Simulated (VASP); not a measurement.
# HfGeTe (P4/nmm) in VASP: a series of runs

HfGeTe is run at these levels: PBEsol; tasks: single point.

All numbers are computed with VASP 6.6.1; they aren't measurements. Logs are shortened: lines on timing, memory, paths and dates and some standing lists are left out, and cuts for length are marked.

## 1. The cell of the first run

Symmetry: P4/nmm, No. 129, tetragonal system. Conventional cell: a = 3.838 Å, b = 3.838 Å, c = 8.191 Å, α = 90.00°, β = 90.00°, γ = 90.00°. Within 3.9 Å of Hf (site symmetry 4mm) lie 4 Ge at 2.80 Å and 5 Te at 2.92 to 3.04 Å and 4 Hf at 3.84 Å. Within 3.9 Å of Ge (site symmetry -4m2) lie 8 Ge at 2.71 to 3.84 Å and 4 Hf at 2.80 Å and 4 Te at 3.66 Å. Within 3.9 Å of Te (site symmetry 4mm) lie 5 Hf at 2.92 to 3.04 Å and 8 Te at 3.35 to 3.84 Å and 4 Ge at 3.66 Å.

## 2. Single point, PBEsol (strain along c alone, the other axes held: -3.0 %, then relaxed in part)

File INCAR:

```
PREC = Accurate
ENCUT = 520
EDIFF = 1E-6
ISMEAR = 0
SIGMA = 0.1
LREAL = False
LASPH = True
NELM = 80
ALGO = Normal
ISIF = 2
LWAVE = False
LCHARG = False
GGA = PS
NBANDS = 39
```

File KPOINTS:

```
regular mesh
0
Gamma
  10 10 4
```

File POSCAR:

```
HfGeTe
1.0
    3.8379887521      0.0000000000      0.0000000000
    0.0000000000      3.8379887521      0.0000000000
    0.0000000000      0.0000000000      8.1906433230
Hf Ge Te
2 2 2
Direct
    0.0000000000      0.5000000000      0.2493233748
    0.5000000000      0.0000000000      0.7506766252
    0.0000000000      0.0000000000      0.0000000000
    0.5000000000      0.5000000000      0.0000000000
    0.0000000000      0.5000000000      0.6199456659
    0.5000000000      0.0000000000      0.3800543341
```

Potentials or basis: VASP PAW PBE potentials, release 64 (Hf_pv, Ge_d, Te).

Run with:

```
$ cat potpaw_PBE.64/Hf_pv/POTCAR potpaw_PBE.64/Ge_d/POTCAR potpaw_PBE.64/Te/POTCAR > POTCAR
$ mpirun -np 1 vasp_std > vasp.out
```

OUTCAR:

```text
PREC = Accurate
   ENCUT = 520
   EDIFF = 1E-6
   ISMEAR = 0
   LREAL = False
   LASPH = True
   NELM = 80
   ISIF = 2
   GGA = PS

 ion  position               nearest neighbor table
   1  0.000  0.500  0.249-   3 2.80   4 2.80   3 2.80   4 2.80   6 2.92   6 2.92   6 2.92   6 2.92
                             5 3.04
   2  0.500  0.000  0.751-   3 2.80   4 2.80   4 2.80   3 2.80   5 2.92   5 2.92   5 2.92   5 2.92
                             6 3.04
   3  0.000  0.000  0.000-   4 2.71   4 2.71   4 2.71   4 2.71   2 2.80   2 2.80   1 2.80   1 2.80

   4  0.500  0.500  0.000-   3 2.71   3 2.71   3 2.71   3 2.71   2 2.80   1 2.80   1 2.80   2 2.80

   5  0.000  0.500  0.620-   2 2.92   2 2.92   2 2.92   2 2.92   1 3.04   6 3.35   6 3.35   6 3.35
                             6 3.35
   6  0.500  0.000  0.380-   1 2.92   1 2.92   1 2.92   1 2.92   2 3.04   5 3.35   5 3.35   5 3.35
                             5 3.35

  LATTYP: Found a simple tetragonal cell.
 ALAT       =     3.8379887521
 C/A-ratio  =     2.1340977924

  Lattice vectors:

 A1 = (   3.8379887521,   0.0000000000,   0.0000000000)
 A2 = (   0.0000000000,   3.8379887521,   0.0000000000)
 A3 = (   0.0000000000,   0.0000000000,   8.1906433230)

Analysis of symmetry for initial positions (statically):
=====================================================================
 Subroutine PRICEL returns:
 Original cell was already a primitive cell.

 Routine SETGRP: Setting up the symmetry group for a
 simple tetragonal supercell.

 Subroutine GETGRP returns: Found 16 space group operations
 (whereof  8 operations were pure point group operations)
 out of a pool of 16 trial point group operations.

The static configuration has the point symmetry D_2d.
 The point group associated with its full space group is D_4h.

Analysis of symmetry for dynamics (positions and initial velocities):
=====================================================================
 Subroutine PRICEL returns:
 Original cell was already a primitive cell.

 Routine SETGRP: Setting up the symmetry group for a
 simple tetragonal supercell.

 Subroutine GETGRP returns: Found 16 space group operations
 (whereof  8 operations were pure point group operations)
 out of a pool of 16 trial point group operations.

The dynamic configuration has the point symmetry D_2d.
 The point group associated with its full space group is D_4h.

 Subroutine INISYM returns: Found 16 space group operations
 (whereof  8 operations are pure point group operations),
 and found     1 'primitive' translations

----------------------------------------------------------------------------------------

                                     Primitive cell

  volume of cell :     120.6495

  direct lattice vectors                    reciprocal lattice vectors
     3.837988752  0.000000000  0.000000000     0.260553135  0.000000000  0.000000000
     0.000000000  3.837988752  0.000000000     0.000000000  0.260553135  0.000000000
     0.000000000  0.000000000  8.190643323     0.000000000  0.000000000  0.122090532

  length of vectors
     3.837988752  3.837988752  8.190643323     0.260553135  0.260553135  0.122090532

  position of ions in fractional coordinates (direct lattice)
     0.000000000  0.500000000  0.249323375
     0.500000000  0.000000000  0.750676625
     0.000000000  0.000000000  0.000000000
     0.500000000  0.500000000  0.000000000
     0.000000000  0.500000000  0.619945666
     0.500000000  0.000000000  0.380054334

  ion indices of the primitive-cell ions
   primitive index   ion index
                 1           1
                 2           2
                 3           3
                 4           4
                 5           5
                 6           6

----------------------------------------------------------------------------------------

 KPOINTS: regular mesh

Automatic generation of k-mesh.
 Grid dimensions read from file:
 generate k-points for:   10   10    4

 Generating k-lattice:

  Cartesian coordinates                     Fractional coordinates (reciprocal lattice)
     0.026055313  0.000000000  0.000000000     0.100000000  0.000000000  0.000000000
     0.000000000  0.026055313  0.000000000     0.000000000  0.100000000  0.000000000
     0.000000000  0.000000000  0.030522633     0.000000000  0.000000000  0.250000000

  Length of vectors
     0.026055313  0.026055313  0.030522633

  Shift w.r.t. Gamma in fractional coordinates (k-lattice)
     0.000000000  0.000000000  0.000000000

 Subroutine IBZKPT returns following result:
 ===========================================

 Found     63 irreducible k-points:

 Following reciprocal coordinates:
            Coordinates               Weight
  0.000000  0.000000  0.000000      1.000000
  0.100000  0.000000  0.000000      4.000000
  0.200000  0.000000  0.000000      4.000000
  0.300000  0.000000  0.000000      4.000000
  0.400000  0.000000  0.000000      4.000000
  0.500000  0.000000  0.000000      2.000000
[... 16 lines left out ...]
  0.100000  0.000000  0.250000      8.000000
  0.200000  0.000000  0.250000      8.000000
 [... further k-points ...]
   k-points           NKPTS =     63   k-points in BZ     NKDIM =     63   number of bands    NBANDS=     39
   number of dos      NEDOS =    301   number of ions     NIONS =      6
   total plane-waves  NPLWV =  57600
   dimension x,y,z NGX =    30 NGY =   30 NGZ =   64
   dimension x,y,z NGXF=    60 NGYF=   60 NGZF=  128
   ions per type =               2   2   2
   NGX,Y,Z   is equivalent  to a cutoff of  12.99, 12.99, 12.99 a.u.
   NGXF,Y,Z  is equivalent  to a cutoff of  25.99, 25.99, 25.98 a.u.
 SYSTEM =  unknown system
   PREC   = accura    normal or accurate (medium, high low for compatibility)
   ISTART =      0    job   : 0-new  1-cont  2-samecut
   ICHARG =      2    charge: 1-file 2-atom 10-const
   ISPIN  =      1    spin polarized calculation?
   LNONCOLLINEAR =      F non collinear calculations
   LSORBIT =      F    spin-orbit coupling
   LASPH  =      T    aspherical Exc in radial PAW
   ENCUT  =  520.0 eV  38.22 Ry    6.18 a.u.   7.14  7.14 15.23*2*pi/ulx,y,z
   NELM   =     80;   NELMIN=  2; NELMDL= -5     # of ELM steps
   EDIFF  = 0.1E-05   stopping-criterion for ELM
   LREAL  =      F    real-space projection
   EDIFFG = 0.1E-04   stopping-criterion for IOM
   NSW    =      0    number of steps for IOM
   IBRION =     -1    ionic relax: 0-MD 1-quasi-New 2-CG
   NFREE  =      0    steps in history (QN), initial steepest desc. (CG)
   ISIF   =      2    stress and relaxation
   ISYM   =      2    0-nonsym 1-usesym 2-fastsym
   POTIM  = 0.5000    time-step for ionic-motion
   TEBEG  =    0.0;   TEEND  =   0.0 temperature during run
   PSTRESS=    0.0 pullay stress
   NELECT =      60.0000    total number of electrons
   NUPDOWN=      -1.0000    fix difference up-down
   EMIN   =  10.00;   EMAX   =-10.00  energy-range for DOS
   EFERMI =   0.00;   METHOD = LEGACY
   ISMEAR =     0;   SIGMA  =   0.10  broadening in eV -4-tet -1-fermi 0-gaus
   EFERMI_NEDOS =   21; number of points for ismear=-14 and -15
   IALGO  =     38    algorithm
   IMIX   =      4    mixing-type and parameters
     AMIX     =   0.40;   BMIX     =  1.00
     AMIX_MAG =   1.60;   BMIX_MAG =  1.00
  volume/ion in A,a.u.               =      20.11       135.70
  Fermi-wavevector in a.u.,A,eV,Ry     =   1.297030  2.451032 22.888911  1.682288
  Thomas-Fermi vector in A             =   2.428449
   LORBIT       =      0    0 simple, 1 ext, 2 COOP (PROOUT), +10 PAW based schemes
   GGA     = PS    functional components
   LHFCALC =     F    Hartree Fock is set to
   AEXX    =    0.0000 exact exchange contribution
   IVDW    =     0    specifies the selected vdW correction
   LEPSILON=     F    determine dielectric tensor
   LRPA    =     F    only Hartree local field effects (RPA)
 non-spin polarized calculation
 Gauss-broadening in eV      SIGMA  =   0.10
  energy-cutoff  :      520.00
  volume of cell :      120.65
 maximum number of plane-waves:      3284
 NGX is ok and might be reduce to    30
   NGX = 15   NGY = 15   NGZ = 31

 number of electron      59.9999991 magnetization

 Free energy of the ion-electron system (eV)
  ---------------------------------------------------
  ext. energy  EPLUGINS =         0.00000000
  ---------------------------------------------------
  free energy    TOTEN  =       -42.33923496 eV

  energy without entropy =      -42.33132455  energy(sigma->0) =      -42.33527975

 E-fermi :   8.3892     XC(G=0): -11.5492

 val. band max:        8.3651371260   @ k =   0.4000   0.0000   0.2500
 cond. band min:       8.4150112152   @ k =   0.3000   0.1000   0.0000
 fundamental gap:      0.0498740892
 Fermi energy:         8.3891926441

 k-point     1 :       0.0000    0.0000    0.0000
  band No.  band energies     occupation
      1     -22.8545      2.00000
      2     -22.8545      2.00000
      3     -22.8535      2.00000
      4     -22.8535      2.00000
      5     -22.8017      2.00000
      6     -22.7828      2.00000
[... 31 lines left out ...]
     38      12.8105      0.00000
     39      13.3190      0.00000

 k-point     2 :       0.1000    0.0000    0.0000
  band No.  band energies     occupation
      1     -22.8617      2.00000
      2     -22.8609      2.00000
      3     -22.8536      2.00000
      4     -22.8527      2.00000
      5     -22.8004      2.00000
      6     -22.7825      2.00000
[... 31 lines left out ...]
     38      12.4084      0.00000
     39      13.1988      0.00000

 k-point     3 :       0.2000    0.0000    0.0000
  band No.  band energies     occupation
      1     -22.8807      2.00000
      2     -22.8801      2.00000
      3     -22.8514      2.00000
      4     -22.8506      2.00000
      5     -22.7969      2.00000
      6     -22.7817      2.00000
[... 832 lines left out ...]
 k-point    23 :       0.1000    0.0000    0.2500
  band No.  band energies     occupation
      1     -22.8620      2.00000
      2     -22.8607      2.00000
      3     -22.8538      2.00000
      4     -22.8525      2.00000
      5     -22.7978      2.00000
      6     -22.7850      2.00000
[... 31 lines left out ...]
     38      12.2073      0.00000
     39      12.7718      0.00000

 k-point    24 :       0.2000    0.0000    0.2500
  band No.  band energies     occupation
      1     -22.8809      2.00000
      2     -22.8800      2.00000
      3     -22.8515      2.00000
      4     -22.8504      2.00000
      5     -22.7947      2.00000
      6     -22.7839      2.00000
[... 31 lines left out ...]
     38      11.8501      0.00000
     39      12.5988      0.00000

 [... further k-points ...]

------------------------ aborting loop because EDIFF is reached ----------------------------------------

  FORCE on cell =-STRESS in cart. coord.  units (eV):
  Direction    XX          YY          ZZ          XY          YZ          ZX
  --------------------------------------------------------------------------------------
  -------------------------------------------------------------------------------------
  Total        1.5652040      1.5652040      4.3195521      0.0000000      0.0000000      0.0000000
  in kB       20.7852918     20.7852918     57.3619479      0.0000000      0.0000000      0.0000000
  external PRESSURE =      32.9775105 kB  Pullay stress =       0.0000000 kB

 VOLUME and BASIS-vectors are now :
 -----------------------------------------------------------------------------
  energy-cutoff  :      520.00
  volume of cell :      120.65
      direct lattice vectors                 reciprocal lattice vectors
     3.837988752  0.000000000  0.000000000     0.260553135  0.000000000  0.000000000
     0.000000000  3.837988752  0.000000000     0.000000000  0.260553135  0.000000000
     0.000000000  0.000000000  8.190643323     0.000000000  0.000000000  0.122090532

 POSITION                                       TOTAL-FORCE (eV/Angst)
 -----------------------------------------------------------------------------------
      0.00000      1.91899      2.04212        -0.000000      0.000000     -0.014240
      1.91899      0.00000      6.14852         0.000000      0.000000      0.014240
      0.00000      0.00000      0.00000        -0.000000      0.000000      0.000000
      1.91899      1.91899      0.00000         0.000000     -0.000000      0.000000
      0.00000      1.91899      5.07775        -0.000000      0.000000      0.003057
      1.91899      0.00000      3.11289        -0.000000      0.000000     -0.003057
 -----------------------------------------------------------------------------------
    total drift:                                0.000000      0.000000      0.000000

  FREE ENERGIE OF THE ION-ELECTRON SYSTEM (eV)
  ---------------------------------------------------
  free  energy   TOTEN  =       -42.3392349579 eV

  energy  without entropy=      -42.3313245503  energy(sigma->0) =      -42.33527975
```

It took 8.5 min on 1 thread of Intel Xeon 8259CL, shared host; peak memory 0.41 GiB.

What came out:

```
Free energy            : -42.3392 eV
Pressure               : 3.3 GPa
Largest force          : 0.014 eV/Å
Band gap on the k mesh : zero (bands 30 and 31 overlap by 0.42 eV)
```

Forces in eV/Å, atoms in the order of the input:
```
Hf   0.000  0.000 -0.014
Hf   0.000  0.000  0.014
Ge   0.000  0.000  0.000
Ge   0.000  0.000  0.000
Te   0.000  0.000  0.003
Te   0.000  0.000 -0.003
```

Caveat: the cell differs from its parent crystal (strain along c alone, the other axes held: -3.0 %, then relaxed in part); the cell stands under pressure; the PAW data sets were made with another functional, which shifts forces and pressure a little; spin-orbit coupling is left out, which moves the levels of the heavy elements.

## 3. Single point, PBEsol (strain along c alone, the other axes held: -1.5 %, then relaxed in part)

File INCAR:

```
PREC = Accurate ; ENCUT = 520
EDIFF = 1E-7 ; ISMEAR = 0
SIGMA = 0.1 ; LREAL = False
LASPH = True ; NELM = 60
ALGO = Normal ; ISIF = 2
LWAVE = False ; LCHARG = False
GGA = PS ; NBANDS = 39
```

KPOINTS is that of step 2.

File POSCAR:

```
HfGeTe
1.0
    3.8379887521      0.0000000000      0.0000000000
    0.0000000000      3.8379887521      0.0000000000
    0.0000000000      0.0000000000      8.3173027558
Hf Ge Te
2 2 2
Direct
    0.0000000000      0.5000000000      0.2483797874
    0.5000000000      0.0000000000      0.7516202126
    0.0000000000      0.0000000000      0.0000000000
    0.5000000000      0.5000000000      0.0000000000
    0.0000000000      0.5000000000      0.6200193595
    0.5000000000      0.0000000000      0.3799806405
```

Potentials or basis: VASP PAW PBE potentials, release 64 (Hf_pv, Ge_d, Te).

Run with:

```
$ cat potpaw_PBE.64/Hf_pv/POTCAR potpaw_PBE.64/Ge_d/POTCAR potpaw_PBE.64/Te/POTCAR > POTCAR
$ mpirun -np 1 vasp_std > vasp.out
```

Run time: 9.4 min. Hardware: 1 thread of Intel Xeon 8259CL, shared host; peak memory 0.42 GiB.

It converged, with:

```
Free energy            : -42.3864 eV
Pressure               : 1.4 GPa
Largest force          : 0.016 eV/Å
Band gap on the k mesh : zero (bands 30 and 31 overlap by 0.45 eV)
```

Forces on the atoms (eV/Å):
```
Hf   0.000  0.000 -0.016
Hf   0.000  0.000  0.016
Ge   0.000  0.000  0.000
Ge   0.000  0.000  0.000
Te   0.000  0.000  0.003
Te   0.000  0.000 -0.003
```

Stress tensor (GPa, compression positive):
```
0.92 0.00 0.00
0.00 0.92 0.00
0.00 0.00 2.40
```

Levels at points of the mesh, in eV from the Fermi level:
| k point | band 28 | band 29 | band 30 | band 31 | band 32 | band 33 |
| --- | --- | --- | --- | --- | --- | --- |
| (0.00, 0.00, 0.00) | -1.05 | -1.05 | -0.51 | -0.17 | 0.19 | 1.29 |
| (0.50, 0.00, 0.00) | -1.81 | -0.80 | -0.80 | 0.48 | 0.48 | 1.78 |
| (0.50, 0.50, 0.00) | -3.58 | -2.16 | -2.16 | 2.17 | 2.17 | 2.86 |
| (0.00, 0.00, 0.50) | -2.35 | -0.95 | -0.95 | 0.35 | 0.42 | 1.35 |
| (0.50, 0.00, 0.50) | -1.34 | -0.43 | -0.43 | 0.92 | 0.92 | 1.69 |
| (0.50, 0.50, 0.50) | -3.09 | -2.25 | -2.25 | 1.08 | 1.08 | 2.40 |

Caveat: the cell differs from its parent crystal (strain along c alone, the other axes held: -1.5 %, then relaxed in part); the PAW data sets were made with another functional, which shifts forces and pressure a little; spin-orbit coupling is left out, which moves the levels of the heavy elements.

(Continued in part 2 of 2.)

The gap in the log of VASP goes by the Fermi energy; the results here count the filled bands.